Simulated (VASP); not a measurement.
# LuB2Rh3 (P6/mmm) in VASP: single point with PBEsol+U

Aim: the single point of LuB2Rh3 with PBEsol+U.

Program: VASP 6.6.1. These are calculated values, not measurements. Logs are shortened: lines on timing, memory, paths and dates and some standing lists are left out, and cuts for length are marked.

### Step 1. The cell of the first run

Symmetry: P6/mmm, No. 191, hexagonal system. Conventional cell: a = 5.313 Å, b = 5.313 Å, c = 3.111 Å, α = 90.00°, β = 90.00°, γ = 120.00°. Within 2.9 Å of B (site symmetry -6m2) lie 6 Rh at 2.18 Å. Lu (site symmetry 6/mmm) has 6 B at 3.07 Å and 12 Rh at 3.08 Å and 2 Lu at 3.11 Å within 4.0 Å. Within 2.9 Å of Rh (site symmetry mmm) lie 4 B at 2.18 Å and 4 Rh at 2.66 Å.

### Step 2. Single point, PBEsol+U

The input, INCAR:

```
  ALGO = Normal
  EDIFF = 1E-6
  ENCUT = 600
  GGA = PS
  GGA_COMPAT = False
  ISIF = 2
  ISMEAR = 0
  LASPH = True
  LCHARG = False
  LDAU = True
  LDAUJ = 0 0 0
  LDAUL = -1 -1 2
  LDAUPRINT = 1
  LDAUTYPE = 2
  LDAUU = 0 0 1
  LMAXMIX = 4
  LREAL = False
  LWAVE = False
  NBANDS = 47
  NELM = 200
  PREC = Accurate
  SIGMA = 0.05
```

The input, KPOINTS:

```
k-points
0
Gamma
  9 9 10
```

The input, POSCAR:

```
LuB2Rh3
1.0
    5.3125429125      0.0000000028      0.0000000000
   -2.6562714587      4.6007971195      0.0000000000
    0.0000000000      0.0000000000      3.1114048563
B Lu Rh
2 1 3
Direct
    0.3333333333      0.6666666667      0.5000000000
    0.6666666667      0.3333333333      0.5000000000
    0.0000000000      0.0000000000      0.5000000000
    0.5000000000      0.5000000000      0.0000000000
    0.5000000000      0.0000000000      0.0000000000
    0.0000000000      0.5000000000      0.0000000000
```

Potentials or basis: VASP PAW PBE potentials, release 64 (B, Lu, Rh_pv).

Command:

```
$ cat potpaw_PBE.64/B/POTCAR potpaw_PBE.64/Lu/POTCAR potpaw_PBE.64/Rh_pv/POTCAR > POTCAR
$ mpirun -np 1 vasp_std > vasp.out
```

OUTCAR:

```text
EDIFF = 1E-6
   ENCUT = 600
   GGA = PS
   ISIF = 2
   ISMEAR = 0
   LASPH = True
   LREAL = False
   NELM = 200
   PREC = Accurate

 ion  position               nearest neighbor table
   1  0.333  0.667  0.500-   5 2.18   5 2.18   6 2.18   6 2.18   4 2.18   4 2.18
   2  0.667  0.333  0.500-   5 2.18   5 2.18   6 2.18   6 2.18   4 2.18   4 2.18
   3  0.000  0.000  0.500-   4 3.08   4 3.08   4 3.08   4 3.08   6 3.08   6 3.08   6 3.08   6 3.08
                             5 3.08   5 3.08   5 3.08   5 3.08
   4  0.500  0.500  0.000-   1 2.18   2 2.18   1 2.18   2 2.18   5 2.66   5 2.66   6 2.66   6 2.66
                             3 3.08   3 3.08   3 3.08   3 3.08
   5  0.500  0.000  0.000-   1 2.18   2 2.18   1 2.18   2 2.18   6 2.66   6 2.66   4 2.66   4 2.66
                             3 3.08   3 3.08   3 3.08   3 3.08
   6  0.000  0.500  0.000-   1 2.18   2 2.18   1 2.18   2 2.18   5 2.66   5 2.66   4 2.66   4 2.66
                             3 3.08   3 3.08   3 3.08   3 3.08

  LATTYP: Found a hexagonal cell.
 ALAT       =     5.3125429125
 C/A-ratio  =     0.5856714774

  Lattice vectors:

 A1 = (   5.3125429125,   0.0000000028,   0.0000000000)
 A2 = (  -2.6562714587,   4.6007971195,   0.0000000000)
 A3 = (   0.0000000000,   0.0000000000,   3.1114048563)

Analysis of symmetry for initial positions (statically):
=====================================================================
 Subroutine PRICEL returns:
 Original cell was already a primitive cell.

 Routine SETGRP: Setting up the symmetry group for a
 hexagonal supercell.

 Subroutine GETGRP returns: Found 24 space group operations
 (whereof 24 operations were pure point group operations)
 out of a pool of 24 trial point group operations.

The static configuration has the point symmetry D_6h.

Analysis of symmetry for dynamics (positions and initial velocities):
=====================================================================
 Subroutine PRICEL returns:
 Original cell was already a primitive cell.

 Routine SETGRP: Setting up the symmetry group for a
 hexagonal supercell.

 Subroutine GETGRP returns: Found 24 space group operations
 (whereof 24 operations were pure point group operations)
 out of a pool of 24 trial point group operations.

The dynamic configuration has the point symmetry D_6h.

 Subroutine INISYM returns: Found 24 space group operations
 (whereof 24 operations are pure point group operations),
 and found     1 'primitive' translations

----------------------------------------------------------------------------------------

                                     Primitive cell

  volume of cell :      76.0487

  direct lattice vectors                    reciprocal lattice vectors
     5.312542912  0.000000003  0.000000000     0.188233774  0.108676820  0.000000000
    -2.656271459  4.600797120  0.000000000    -0.000000000  0.217353640  0.000000000
     0.000000000  0.000000000  3.111404856     0.000000000  0.000000000  0.321398226

  length of vectors
     5.312542912  5.312542912  3.111404856     0.217353640  0.217353640  0.321398226

  position of ions in fractional coordinates (direct lattice)
     0.333333333  0.666666667  0.500000000
     0.666666667  0.333333333  0.500000000
     0.000000000  0.000000000  0.500000000
     0.500000000  0.500000000  0.000000000
     0.500000000  0.000000000  0.000000000
     0.000000000  0.500000000  0.000000000

  ion indices of the primitive-cell ions
   primitive index   ion index
                 1           1
                 2           2
                 3           3
                 4           4
                 5           5
                 6           6

----------------------------------------------------------------------------------------

 KPOINTS: k-points

Automatic generation of k-mesh.
 Grid dimensions read from file:
 generate k-points for:    9    9   10

 Generating k-lattice:

  Cartesian coordinates                     Fractional coordinates (reciprocal lattice)
     0.020914864  0.012075202  0.000000000     0.111111111 -0.000000000  0.000000000
    -0.000000000  0.024150404  0.000000000     0.000000000  0.111111111  0.000000000
     0.000000000  0.000000000  0.032139823     0.000000000  0.000000000  0.100000000

  Length of vectors
     0.024150404  0.024150404  0.032139823

  Shift w.r.t. Gamma in fractional coordinates (k-lattice)
     0.000000000  0.000000000  0.000000000

 Subroutine IBZKPT returns following result:
 ===========================================

 Found     72 irreducible k-points:

 Following reciprocal coordinates:
            Coordinates               Weight
  0.000000  0.000000  0.000000      1.000000
  0.111111 -0.000000  0.000000      6.000000
  0.222222  0.000000  0.000000      6.000000
  0.333333  0.000000  0.000000      6.000000
  0.444444  0.000000  0.000000      6.000000
  0.111111  0.111111  0.000000      6.000000
[... 16 lines left out ...]
  0.333333  0.222222  0.100000     24.000000
  0.333333  0.333333  0.100000      4.000000
 [... further k-points ...]
   k-points           NKPTS =     72   k-points in BZ     NKDIM =     72   number of bands    NBANDS=     47
   number of dos      NEDOS =    301   number of ions     NIONS =      6
   total plane-waves  NPLWV =  49392
   dimension x,y,z NGX =    42 NGY =   42 NGZ =   28
   dimension x,y,z NGXF=    84 NGYF=   84 NGZF=   56
   ions per type =               2   1   3
   NGX,Y,Z   is equivalent  to a cutoff of  13.14, 13.14, 14.96 a.u.
   NGXF,Y,Z  is equivalent  to a cutoff of  26.29, 26.29, 29.92 a.u.
 SYSTEM =  unknown system
   PREC   = accura    normal or accurate (medium, high low for compatibility)
   ISTART =      0    job   : 0-new  1-cont  2-samecut
   ICHARG =      2    charge: 1-file 2-atom 10-const
   ISPIN  =      1    spin polarized calculation?
   LNONCOLLINEAR =      F non collinear calculations
   LSORBIT =      F    spin-orbit coupling
   LASPH  =      T    aspherical Exc in radial PAW
   ENCUT  =  600.0 eV  44.10 Ry    6.64 a.u.  10.61 10.61  6.21*2*pi/ulx,y,z
   NELM   =    200;   NELMIN=  2; NELMDL= -5     # of ELM steps
   EDIFF  = 0.1E-05   stopping-criterion for ELM
   LREAL  =      F    real-space projection
   EDIFFG = 0.1E-04   stopping-criterion for IOM
   NSW    =      0    number of steps for IOM
   IBRION =     -1    ionic relax: 0-MD 1-quasi-New 2-CG
   NFREE  =      0    steps in history (QN), initial steepest desc. (CG)
   ISIF   =      2    stress and relaxation
   ISYM   =      2    0-nonsym 1-usesym 2-fastsym
   POTIM  = 0.5000    time-step for ionic-motion
   TEBEG  =    0.0;   TEEND  =   0.0 temperature during run
   PSTRESS=    0.0 pullay stress
   NELECT =      76.0000    total number of electrons
   NUPDOWN=      -1.0000    fix difference up-down
   EMIN   =  10.00;   EMAX   =-10.00  energy-range for DOS
   EFERMI =   0.00;   METHOD = LEGACY
   ISMEAR =     0;   SIGMA  =   0.05  broadening in eV -4-tet -1-fermi 0-gaus
   EFERMI_NEDOS =   21; number of points for ismear=-14 and -15
   IALGO  =     38    algorithm
   IMIX   =      4    mixing-type and parameters
     AMIX     =   0.40;   BMIX     =  1.00
     AMIX_MAG =   1.60;   BMIX_MAG =  1.00
  volume/ion in A,a.u.               =      12.67        85.53
  Fermi-wavevector in a.u.,A,eV,Ry     =   1.636749  3.093007 36.449278  2.678946
  Thomas-Fermi vector in A             =   2.728003
   LORBIT       =      0    0 simple, 1 ext, 2 COOP (PROOUT), +10 PAW based schemes
 LDA+U is selected, type is set to LDAUTYPE =  2
   angular momentum for each species LDAUL =    -1   -1    2
   U (eV)           for each species LDAUU =   0.0  0.0  1.0
   J (eV)           for each species LDAUJ =   0.0  0.0  0.0
   GGA     = PS    functional components
   LHFCALC =     F    Hartree Fock is set to
   AEXX    =    0.0000 exact exchange contribution
   IVDW    =     0    specifies the selected vdW correction
   LEPSILON=     F    determine dielectric tensor
   LRPA    =     F    only Hartree local field effects (RPA)
 non-spin polarized calculation
 Gauss-broadening in eV      SIGMA  =   0.05
  energy-cutoff  :      600.00
  volume of cell :       76.05
 maximum number of plane-waves:      2569
   NGX = 21   NGY = 21   NGZ = 13

atom =   4  type =  3  l = 2

 onsite density matrix

spin component  1

  0.7539 -0.0000 -0.0043  0.0000 -0.0436
 -0.0000  0.7828  0.0000  0.0364  0.0000
 -0.0043  0.0000  0.6950 -0.0000  0.0025
  0.0000  0.0364 -0.0000  0.7407  0.0000
 -0.0436  0.0000  0.0025  0.0000  0.7035

spin component  2

  0.7539 -0.0000 -0.0043  0.0000 -0.0436
 -0.0000  0.7828  0.0000  0.0364  0.0000
 -0.0043  0.0000  0.6950 -0.0000  0.0025
  0.0000  0.0364 -0.0000  0.7407  0.0000
 -0.0436  0.0000  0.0025  0.0000  0.7035
[... 67 lines left out ...]
 occupancies and eigenvectors

  o =  0.6784  v = -0.5000 -0.0000  0.0000 -0.0000  0.8660  0.0000  0.0000  0.0000  0.0000  0.0000      0.0000  0.0000  0.0000  0.0000  0.0000  0.0000  0.0000  0.0000  0.0000  0.0000
  o =  0.6784  v =  0.0000  0.0000  0.0000  0.0000  0.0000 -0.5000 -0.0000  0.0000 -0.0000  0.8660      0.0000  0.0000  0.0000  0.0000  0.0000  0.0000  0.0000  0.0000  0.0000  0.0000
  o =  0.6947  v =  0.0511  0.0000 -0.9983  0.0000  0.0295  0.0000  0.0000  0.0000  0.0000  0.0000      0.0000  0.0000  0.0000  0.0000  0.0000  0.0000  0.0000  0.0000  0.0000  0.0000
  o =  0.6947  v =  0.0000  0.0000  0.0000  0.0000  0.0000  0.0511  0.0000 -0.9983  0.0000  0.0295      0.0000  0.0000  0.0000  0.0000  0.0000  0.0000  0.0000  0.0000  0.0000  0.0000
  o =  0.7197  v =  0.0000 -0.5000 -0.0000 -0.8660 -0.0000  0.0000  0.0000  0.0000  0.0000  0.0000      0.0000  0.0000  0.0000  0.0000  0.0000  0.0000  0.0000  0.0000  0.0000  0.0000
  o =  0.7197  v =  0.0000  0.0000  0.0000  0.0000  0.0000  0.0000 -0.5000 -0.0000 -0.8660 -0.0000      0.0000  0.0000  0.0000  0.0000  0.0000  0.0000  0.0000  0.0000  0.0000  0.0000
  o =  0.7794  v = -0.8645  0.0000 -0.0590 -0.0000 -0.4991  0.0000  0.0000  0.0000  0.0000  0.0000      0.0000  0.0000  0.0000  0.0000  0.0000  0.0000  0.0000  0.0000  0.0000  0.0000
  o =  0.7794  v =  0.0000  0.0000  0.0000  0.0000  0.0000 -0.8645  0.0000 -0.0590 -0.0000 -0.4991      0.0000  0.0000  0.0000  0.0000  0.0000  0.0000  0.0000  0.0000  0.0000  0.0000
  o =  0.8038  v =  0.0000  0.0000  0.0000  0.0000  0.0000  0.0000  0.8660  0.0000 -0.5000  0.0000      0.0000  0.0000  0.0000  0.0000  0.0000  0.0000  0.0000  0.0000  0.0000  0.0000
  o =  0.8038  v =  0.0000  0.8660  0.0000 -0.5000  0.0000  0.0000  0.0000  0.0000  0.0000  0.0000      0.0000  0.0000  0.0000  0.0000  0.0000  0.0000  0.0000  0.0000  0.0000  0.0000

 number of electron      76.0000021 magnetization

 Free energy of the ion-electron system (eV)
  ---------------------------------------------------
  ext. energy  EPLUGINS =         0.00000000
  ---------------------------------------------------
  free energy    TOTEN  =       -44.95272857 eV

  energy without entropy =      -44.95153565  energy(sigma->0) =      -44.95213211

 E-fermi :   8.6778     XC(G=0): -13.3355

 val. band max:        8.6731721934   @ k =   0.3333   0.3333   0.4000
 cond. band min:       8.6954447301   @ k =   0.2222   0.0000   0.3000
 fundamental gap:      0.0222725367
 Fermi energy:         8.6778188770

 k-point     1 :       0.0000    0.0000    0.0000
  band No.  band energies     occupation
      1     -47.3273      2.00000
      2     -38.2889      2.00000
      3     -37.8349      2.00000
      4     -37.8349      2.00000
      5     -37.7570      2.00000
      6     -37.6797      2.00000
[... 1189 lines left out ...]
     46      13.2114      0.00000
     47      14.1537      0.00000

 [... further k-points ...]
[... 5 lines left out ...]
  --------------------------------------------------------------------------------------
  -------------------------------------------------------------------------------------
  Total       -0.5000938     -0.5000938     -0.6332354      0.0000000     -0.0000000      0.0000000
  in kB      -10.5358608    -10.5358608    -13.3408574      0.0000000     -0.0000000      0.0000000
  external PRESSURE =     -11.4708596 kB  Pullay stress =       0.0000000 kB

 VOLUME and BASIS-vectors are now :
 -----------------------------------------------------------------------------
  energy-cutoff  :      600.00
  volume of cell :       76.05
      direct lattice vectors                 reciprocal lattice vectors
     5.312542912  0.000000003  0.000000000     0.188233774  0.108676820  0.000000000
    -2.656271459  4.600797120  0.000000000    -0.000000000  0.217353640  0.000000000
     0.000000000  0.000000000  3.111404856     0.000000000  0.000000000  0.321398226

 POSITION                                       TOTAL-FORCE (eV/Angst)
 -----------------------------------------------------------------------------------
     -0.00000      3.06720      1.55570        -0.000000      0.000000     -0.000000
      2.65627      1.53360      1.55570        -0.000000      0.000000      0.000000
      0.00000      0.00000      1.55570         0.000000     -0.000000     -0.000000
      1.32814      2.30040      0.00000         0.000000     -0.000000     -0.000000
      2.65627      0.00000      0.00000         0.000000     -0.000000     -0.000000
     -1.32814      2.30040      0.00000         0.000000     -0.000000     -0.000000
 -----------------------------------------------------------------------------------
    total drift:                                0.000000      0.000000     -0.000000

  FREE ENERGIE OF THE ION-ELECTRON SYSTEM (eV)
  ---------------------------------------------------
  free  energy   TOTEN  =       -44.9527285704 eV

  energy  without entropy=      -44.9515356513  energy(sigma->0) =      -44.95213211
```

It took 11 min on 1 thread of Intel Xeon 8259CL, shared host; peak memory 0.43 GiB.

What came out:

```yaml
Free_energy: -44.9527 eV
Pressure: -1.1 GPa
Band_gap_on_the_k_mesh: zero (bands 38 and 39 overlap by 1.16 eV)
```

Eigenvalues of the final occupation matrices:
```tsv
site	spin	trace	eigenvalues
site 4 d	1	3.68	0.68 0.69 0.72 0.78 0.80
site 4 d	2	3.68	0.68 0.69 0.72 0.78 0.80
site 5 d	1	3.68	0.68 0.69 0.72 0.78 0.80
site 5 d	2	3.68	0.68 0.69 0.72 0.78 0.80
site 6 d	1	3.68	0.68 0.69 0.72 0.78 0.80
site 6 d	2	3.68	0.68 0.69 0.72 0.78 0.80
```

Caveat: the PAW data sets were made with another functional, which shifts forces and pressure a little; spin-orbit coupling is left out, which moves the levels of the heavy elements; U without spin polarisation on a metal has little footing; the U is typed as a test and isn't derived for this compound.

The gap in the log of VASP goes by the Fermi energy; the results here count the filled bands.